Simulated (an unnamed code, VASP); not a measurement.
# Ga (alpha-Ga (Cmce)) in two plane-wave programs, part 2 of 2

Aim: how closely do two programs agree when they are given the same cell, functional and k mesh? The cell is taken from a series of runs on this material, whose earlier steps may have relaxed, scaled, displaced or heated it; both programs get it as it stands.

VASP 6.6.1 and the unnamed code.

So far. Step 2 (VASP: single point, r2SCANh with an exact-exchange …): The run ends at a pressure of -0.77 GPa, with forces up to 0.063 eV/Å.

**3. The unnamed code: single point, r2SCANh with an exact-exchange share of 0.1**

Level of this step: the unnamed code beside VASP: Kohn-Sham DFT, plane waves, r2SCANh (unnamed code).

The unnamed code runs on its default PAW (the set named soft_2) files.

The same cell, functional, mesh and smearing now go to the unnamed code.

Input file input.yaml:

```yaml
crystal:
  lattice:
    - [2.2361002523, -3.7958901635, 0.0]
    - [2.2361002523, 3.7958901635, 0.0]
    - [0.0, 0.0, 4.5262601013]
  atoms:
    - { symbol: Ga, position: [0.8440357399, 0.1559642601, 0.0846682201] }
    - { symbol: Ga, position: [0.6559642601, 0.3440357399, 0.5846682201] }
    - { symbol: Ga, position: [0.1559642601, 0.8440357399, 0.9153317799] }
    - { symbol: Ga, position: [0.3440357399, 0.6559642601, 0.4153317799] }
basis:
  ecutwfc: 500
  xc_grid: 2
hamiltonian:
  xc: r2scanh
kpoints:
  mp_grid: { grid: [6, 6, 5] }
scf:
  occupations: { method: fermi_dirac, width: 0.05 }
  max_iter: 150
output:
  forces: true
  stress: true
checkpoint:
  write: "../Ga.r2scanh.run"
  compress: false
  write_wavefunctions: false
  write_every: 100000
```

Launch:

```console
dft run input.yaml --threads 8 --pin off --max-ram 13189MiB --backend cpu --events-out ev --progress --plain --runs-dir out
```

Numbers of over 12 decimals in the logs are rounded to 6 here.

Output:

```text
Warning: output.stress: scf.convergence.dr2_threshold = 1e-7 eV (the SCF's general default) is looser than the 4e-10 eV advised for a printed stress (1e-10 eV for each atom of the cell: 4). What an SCF threshold leaves in a stress goes as its square root, and in the free energy as the threshold itself, and one threshold admits the most on a small cell: [figures from the program's tests cut] Set scf.convergence.dr2_threshold to 4e-10 eV or tighter. The threshold is an SCF's pass mark: one that does not reach it within its budget of iterations ends unconverged, or closes short of it on a stop that the run arms, and scf.convergence.dr2_threshold's page says what that costs each kind of run
Warning: output.stress: scf.exx.energy_threshold = 1e-6 eV is looser than the 4e-8 eV advised for a stress under a hybrid functional (1e-8 eV for each atom of the cell: 4). Every SCF of the exchange loop can meet its threshold on dr2 while the loop round them stops early: no threshold on dr2 bounds what that leaves in the stress. Set scf.exx.energy_threshold to 4e-8 eV or tighter. The threshold is the loop's pass mark: a loop that does not reach it within its budget of cycles ends unconverged, and scf.exx.energy_threshold's page has the law
Engine: dft, x86_64-unknown-linux-gnu
Pseudopotentials: kind: paw
Pseudopotential: Ga, paw, valence charge 13, recommended cutoff 500 eV (meta_gga), Ga.paw
Functional definition: r2SCANh
  parameter a = 0.1
  parameter k0 = 0.174
  parameter k1 = 0.065
  parameter a1 = 4.9479
  exchange = (1 - a)*r2scan_x(k0 = k0, k1 = k1, a1 = a1) + a*exact_x
  correlation = r2scan_c
Crystal: 4 atoms, lattice volume = 76.838 Å³
Basis set: ecut = 500 eV, 1953 PW (Γ), exchange–correlation on 72×72×72 points (8 copies of the dense FFT grid, shifted against one another)
Bands: 32, of which v1, the nominal top of the filled ones, is band 26 counted from 1 (25 counted from 0)
Symmetry: 8 space group operations
Space group: Cmce (ITA 64), of the structure as read, at distance tolerance 4.3e-5 Å
k-points: 39 of 180
Non-local potential: Ga, projectors of the file, l = 0: 2, l = 1: 2, l = 2: 3, l = 3: 1
PAW form: soft (Blöchl's): semilocal exchange-correlation on the pseudo side does not see the compensation charge
PAW frozen core: Ga, regenerated for the run's functional, and the local potential with it (the file was generated under x = pbe(κ = 0.804, μ = 0.219515), c = pbe(β = 0.066725))
PAW one-centre angular grid: Ga, 590 points (default); XC on 160 Gauss nodes
Initial density: superposition of atomic densities (neutral atoms: chi_scale 0, normalization atom), corrected by the library's trained network
Initial wavefunctions: pseudopotential atomic-orbital guess
Functional: x = r2scan, c = r2scan; τ floored in thin density (d = 2e-4 eV/Å³), warm-up for x = 0.9 r2scan + 0.1 exact, c = r2scan; τ floored in thin density (d = 2e-4 eV/Å³)
SCF iter   1: F=—  HF=-15161.060249 eV  |F-HF|=—  |Δ(HF+E_count)|=         —  Δρ=1.12e-2  dr2=4.12e-2  dr2_τ=4.98e-3  ethr=1.77e-3  ⟨swp⟩=6.4  Hψ=5167  notcnv=0
preconditioner: auto → Kerker (q_TF=auto, 2.556 Å⁻¹)  [metal: Δε(μ)=0.135 eV  Ē_g=17.102 eV  σ=0.050 eV  W_gap=0.48  n_scr=20 (ndim 8)  ℏωp=30.5 eV  f_vac=0.005  D(μ)=0.99/eV (n_scr^D=2)]
SCF iter   2: F=—  HF=-15161.084776 eV  |F-HF|=—  |Δ(HF+E_count)|=   2.45e-2  Δρ=3.49e-3  dr2=6.03e-3  dr2_τ=1.06e-4  ethr=7.92e-5  ⟨swp⟩=4.5  Hψ=4115  notcnv=0  defer=9
SCF iter   3: F=—  HF=-15161.084314 eV  |F-HF|=—  |Δ(HF+E_count)|=   4.62e-4  Δρ=2.44e-3  dr2=3.27e-3  dr2_τ=9.40e-6  ethr=1.16e-5  ⟨swp⟩=2.1  Hψ=2285  notcnv=0  defer=3
SCF iter   4: F=—  HF=-15161.083943 eV  |F-HF|=—  |Δ(HF+E_count)|=   3.71e-4  Δρ=1.06e-3  dr2=6.91e-4  dr2_τ=2.71e-6  ethr=6.28e-6  ⟨swp⟩=2.7  Hψ=2344  notcnv=0  defer=4
iter 5 solved again at ethr=5.98e-8 eV; its pass at ethr=1.33e-6 eV (dr2=3.11e-5 eV) is discarded
SCF iter   5: F=—  HF=-15161.083991 eV  |F-HF|=—  |Δ(HF+E_count)|=   4.75e-5  Δρ=2.10e-4  dr2=3.19e-5  dr2_τ=1.90e-6  ethr=5.98e-8  ⟨swp⟩=2.3  Hψ=6181  notcnv=0
SCF iter   6: F=—  HF=-15161.083992 eV  |F-HF|=—  |Δ(HF+E_count)|=   1.28e-6  Δρ=1.96e-4  dr2=2.56e-5  dr2_τ=8.85e-7  ethr=5.98e-8  ⟨swp⟩=4.0  Hψ=4102  notcnv=0
SCF iter   7: F=—  HF=-15161.083980 eV  |F-HF|=—  |Δ(HF+E_count)|=   1.18e-5  Δρ=1.22e-4  dr2=9.88e-6  dr2_τ=7.81e-8  ethr=4.92e-8  ⟨swp⟩=2.0  Hψ=2272  notcnv=0
SCF iter   8: F=—  HF=-15161.083974 eV  |F-HF|=—  |Δ(HF+E_count)|=   5.74e-6  Δρ=2.93e-5  dr2=6.92e-7  dr2_τ=1.51e-8  ethr=1.90e-8  ⟨swp⟩=4.0  Hψ=4058  notcnv=0
SCF iter   9: F=—  HF=-15161.083974 eV  |F-HF|=—  |Δ(HF+E_count)|=   4.42e-7  Δρ=1.47e-5  dr2=1.30e-7  dr2_τ=1.68e-9  ethr=1.33e-9  ⟨swp⟩=4.0  Hψ=3852  notcnv=0
[...]
SCF 1 converged in 12 iterations: F = -15161.083974 eV  dr2 = 5.71e-10
  greatest PAW one-centre occupation: 0.993 electrons in one spin orbital (limit 2), on the Ga atom at site 3 (counted from 0), in its partial waves of l = 2
Initial density: handed on by an earlier stage of this run
Initial wavefunctions: those handed on with the density
Functional: x = 0.9 r2scan + 0.1 exact, c = r2scan; τ floored in thin density (d = 2e-4 eV/Å³)
Frozen-core exchange: fock
[...]
eigensolver tolerance schedule calibrated: the retry pair's looser diagonalisation under-reported the residual by θ = 0.40 (0.10/decade); ethr = c·dr2/N_el runs at the constant in force after the calibration composes with the one it found (an armed cap, an earlier calibration), c = 9.6e-2
preconditioner: auto → Kerker (q_TF=auto, 2.556 Å⁻¹)  [metal: Δε(μ)=0.046 eV  Ē_g=18.347 eV  σ=0.050 eV  W_gap=0.23  n_scr=20 (ndim 8)  ℏωp=30.5 eV  f_vac=0.006  D(μ)=0.62/eV (n_scr^D=0)]
SCF iter   2: F=—  HF=-15159.159413 eV  |F-HF|=—  |Δ(HF+E_count)|=   1.74e-3  Δρ=2.28e-3  dr2=1.63e-3  dr2_τ=2.21e-5  ethr=1.13e-5  ⟨swp⟩=3.3  Hψ=3526  notcnv=0
SCF iter   3: F=—  HF=-15159.159564 eV  |F-HF|=—  |Δ(HF+E_count)|=   1.51e-4  Δρ=1.19e-3  dr2=5.17e-4  dr2_τ=1.32e-6  ethr=2.96e-6  ⟨swp⟩=2.0  Hψ=2270  notcnv=0  defer=1
SCF iter   4: F=—  HF=-15159.159419 eV  |F-HF|=—  |Δ(HF+E_count)|=   1.46e-4  Δρ=1.62e-4  dr2=2.15e-5  dr2_τ=1.01e-7  ethr=9.49e-7  ⟨swp⟩=3.0  Hψ=2516  notcnv=0  defer=1
SCF iter   5: F=—  HF=-15159.159440 eV  |F-HF|=—  |Δ(HF+E_count)|=   2.10e-5  Δρ=1.46e-4  dr2=8.93e-6  dr2_τ=3.22e-7  ethr=3.87e-8  ⟨swp⟩=4.0  Hψ=4331  notcnv=0
SCF iter   6: F=—  HF=-15159.159434 eV  |F-HF|=—  |Δ(HF+E_count)|=   5.96e-6  Δρ=5.12e-5  dr2=1.59e-6  dr2_τ=1.03e-8  ethr=1.64e-8  ⟨swp⟩=3.0  Hψ=3133  notcnv=0  defer=1
SCF iter   7: F=-15159.159433 eV  HF=-15159.159433 eV  |F-HF|=7.48e-9  |Δ(HF+E_count)|=   8.01e-7  Δρ=6.25e-6  dr2=4.14e-8  dr2_τ=2.08e-9  ethr=2.91e-9  ⟨swp⟩=4.1  Hψ=4013  notcnv=0
SCF 2 converged in 7 iterations: F = -15159.159433 eV  dr2 = 4.14e-8
  Residual-converged pass: ⟨swp⟩=3.1  Hψ=2651  notcnv=0  max |occ|·‖R‖ = 6.6e-6 eV (tolerance 6.7e-6 eV)  dr2=4.27e-8  dr2_τ=2.20e-9  dr2_onsite=3.75e-9  max |Δocc| = 4.4e-10
  greatest PAW one-centre occupation: 0.994 electrons in one spin orbital (limit 2), on the Ga atom at site 3 (counted from 0), in its partial waves of l = 2
hybrid outer 1: dexx = +2.357e-3 eV, tail = 2.13e-6 eV
Frozen-core exchange: fock
SCF iter   1: F=—  HF=-15159.159417 eV  |F-HF|=—  |Δ(HF+E_count)|=         —  Δρ=1.00e-5  dr2=7.77e-8  dr2_τ=2.49e-9  ethr=2.05e-8  ⟨swp⟩=6.5  Hψ=2911  notcnv=0
preconditioner: auto → Kerker (q_TF=auto, 2.556 Å⁻¹)  [metal: Δε(μ)=0.102 eV  Ē_g=18.270 eV  σ=0.050 eV  W_gap=0.47  n_scr=20 (ndim 8)  ℏωp=30.5 eV  f_vac=0.005  D(μ)=0.45/eV (n_scr^D=0)]
SCF iter   2: F=—  HF=-15159.159417 eV  |F-HF|=—  |Δ(HF+E_count)|=   8.97e-8  Δρ=5.53e-6  dr2=3.11e-8  dr2_τ=3.48e-10  ethr=1.35e-10  ⟨swp⟩=4.1  Hψ=4303  notcnv=0  defer=1
SCF iter   3: F=—  HF=-15159.159417 eV  |F-HF|=—  |Δ(HF+E_count)|=   3.15e-9  Δρ=3.89e-6  dr2=1.54e-8  dr2_τ=3.62e-11  ethr=5.64e-11  ⟨swp⟩=2.3  Hψ=2307  notcnv=0  defer=8
SCF iter   4: F=-15159.159417 eV  HF=-15159.159417 eV  |F-HF|=5.57e-10  |Δ(HF+E_count)|=  1.46e-11  Δρ=1.09e-6  dr2=1.07e-9  dr2_τ=9.52e-12  ethr=2.85e-11  ⟨swp⟩=3.3  Hψ=2579  notcnv=0  defer=10
SCF 3 converged in 4 iterations: F = -15159.159417 eV  dr2 = 1.07e-9
  Residual-converged pass: ⟨swp⟩=4.0  Hψ=4212  notcnv=0  max |occ|·‖R‖ = 2.7e-7 eV (tolerance 2.7e-7 eV)  dr2=9.15e-10  dr2_τ=3.08e-11  dr2_onsite=3.62e-10  max |Δocc| = 5.0e-12
hybrid outer 2: dexx = +7.019e-8 eV, tail = 3.28e-9 eV, Δε = 1.14e-3 eV (about 6.24e-5 eV left of the loop's levels), ΔF = 2.86e-4 eV/Å (tail 1.51e-4)
hybrid SCF converged: 2 outer / 11 inner (+12 warm-up), last move |dexx| = 7.02e-8 eV, tail = 3.28e-9 eV
Stability not checked: this state was not tested for a lower state beside it, because the functional holds exact exchange (a hybrid, or Hartree-Fock), whose exchange loop this test does not read (fock_operator; see scf.lower_state_search)
Free energy (F): -15159.159417 eV
Frozen-core exchange: fock
Harris-Foulkes:  -15159.159417 eV  (|F-HF|=5.57e-10)
Internal energy: -15159.155598 eV  (E = F + TS)
E sigma→0 (E₀):  -15159.157507 eV
Entropy (-TS):   -0.003820 eV (-0.955 meV/atom)
Fermi energy:    9.084732 eV
--- Per-component energies (eV) ---
  E_band       = -253.261511
  E_kinetic    = 458.753204
  E_local      = -7558.896834  (includes V_loc(G=0)·N_el)
  E_nonlocal   = 1701.134572
  E_hartree    = 3559.812214
  E_xc         = -227.745599
  E_vxc        = -216.926391  (∫ρ·V_xc dr)
  E_exx        = -85.096843  (= α·E_x^exact, valence–valence)
  E_paw        = -7943.617143  (= ΣΔE_a)
  E_vpaw       = -1598.085765  (= ΣTr[D̂ρ^β])
  E_aug_tail   = -0.000179  (compensation charges beyond the density's cutoff)
  E_vtau       = 11.327601  (kinetic-family band-sum trace: ∫τ·v_τ [+ j·A + Jᵃ·Aᵃ] dr)
  E_ewald      = -5061.340017
  E_core_change = -2.158974  (= ΣΔE_core)
  E_smearing   = -0.003820  (= −TS)
  E_closure    = 0.000001  (closes the sum)
  Σ components = -15159.159417   (vs F -15159.159417, Δ=0.00e0)
--- Forces (eV/Å), atoms counted from 1 ---
  atom   1  Ga     0.00000000    -0.04727258    -0.02013029
  atom   2  Ga     0.00000000     0.04727258    -0.02013029
  atom   3  Ga     0.00000000     0.04727258     0.02013029
  atom   4  Ga     0.00000000    -0.04727258     0.02013029
  max |Σ_I F_I| component: 9.71e-17 eV/Å
--- Stress (GPa, compression-positive) ---
       -0.471472       0.000000       0.000000
        0.000000      -0.560602       0.000000
        0.000000       0.000000      -0.100384
  P = ⅓ Tr σ = -0.3775 GPa (-3.775 kbar)
--- Band table (eV; the first three rows and the last of 39) ---
  k-point 0: bands = [... 22 lower, 4.8038, 7.0607, 7.5282, 8.1495, 10.2470, 10.5031, 10.6234]
  k-point 1: bands = [... 22 lower, 7.3344, 7.3891, 7.8230, 8.3647, 10.1723, 10.4970, 11.2052]
  k-point 2: bands = [... 22 lower, 8.3487, 8.7276, 8.8566, 8.9707, 9.7882, 10.1922, 10.9196]
  k-point 38: bands = [... 22 lower, 2.8169, 3.6963, 6.7945, 7.8181, 8.5351, 8.9095, 15.1704]
  guard bands above this table: 3 of the run's 32 bands. The solve was not asked for them (output.publish_guard_bands: true or output.eigenvalues: true publishes all)
```

The job ended after 39 s (8 threads of AMD EPYC 7R13 (Zen 3), shared host).

Reading the cycles: dr2 is the Hartree energy of the density residual (eV), the measure of convergence; HF is the Harris–Foulkes estimate of the energy, which meets the free energy F at convergence.

The run ends at a pressure of -0.38 GPa, with forces up to 0.051 eV/Å.

**4. Comparison**

Known differences besides the potentials themselves: exact exchange at q = 0 is treated differently, which shows on coarse meshes; VASP keeps PBE cores, the unnamed code makes them for the functional; the cutoff is 500 eV in the unnamed code and 400 eV in VASP; VASP takes a coarser grid for exact exchange (PRECFOCK = Fast). Total energies have different zeros and are not compared.

The two programs side by side:

```
      quantity  unnamed  VASP  difference
pressure (GPa)   -0.38  -0.77       +0.39
```

Forces (eV/Å; atoms numbered as in POSCAR):

```csv
atom,"unnamed code x, y, z","VASP x, y, z"
Ga1,"0.000, -0.047, -0.020","0.000, -0.059, -0.023"
Ga2,"0.000, 0.047, -0.020","0.000, 0.059, -0.023"
Ga3,"0.000, 0.047, 0.020","0.000, 0.059, 0.023"
Ga4,"0.000, -0.047, 0.020","0.000, -0.059, 0.023"
```

The forces differ by 7.0 meV/Å r.m.s., which is 19.1 % of the r.m.s. force of 0.037 eV/Å (both taken over all components).

**5. What came out**

| Property | Result |
| --- | --- |
| r.m.s. force difference (single point, r2SCANh with an exact-exchange share of 0.1) | 7.0 meV/Å |

What this shows: The r.m.s. force difference is 7.0 meV/Å (single point, r2SCANh with an exact-exchange share of 0.1), within the 12 meV/Å picked in this series as the mark of a large difference. Such differences can come from data sets, numerical settings and the points named under the comparisons, not from the functional's error against experiment.

[Lines on the potential files, build, host, timing and source positions are cut from VASP's logs without a mark.]

[Logs are printed without paths, hosts, clocks, repeated set-up lines and the standing remarks that a program may print on its own settings, such as how far it seeks lower states.]

[Hosts, paths, dates, database ids (printed as entryN), source tags and the programs' standing remarks are cut or masked in the printed files.]

[VASP runs that did not converge can be left out without a line of their own.]
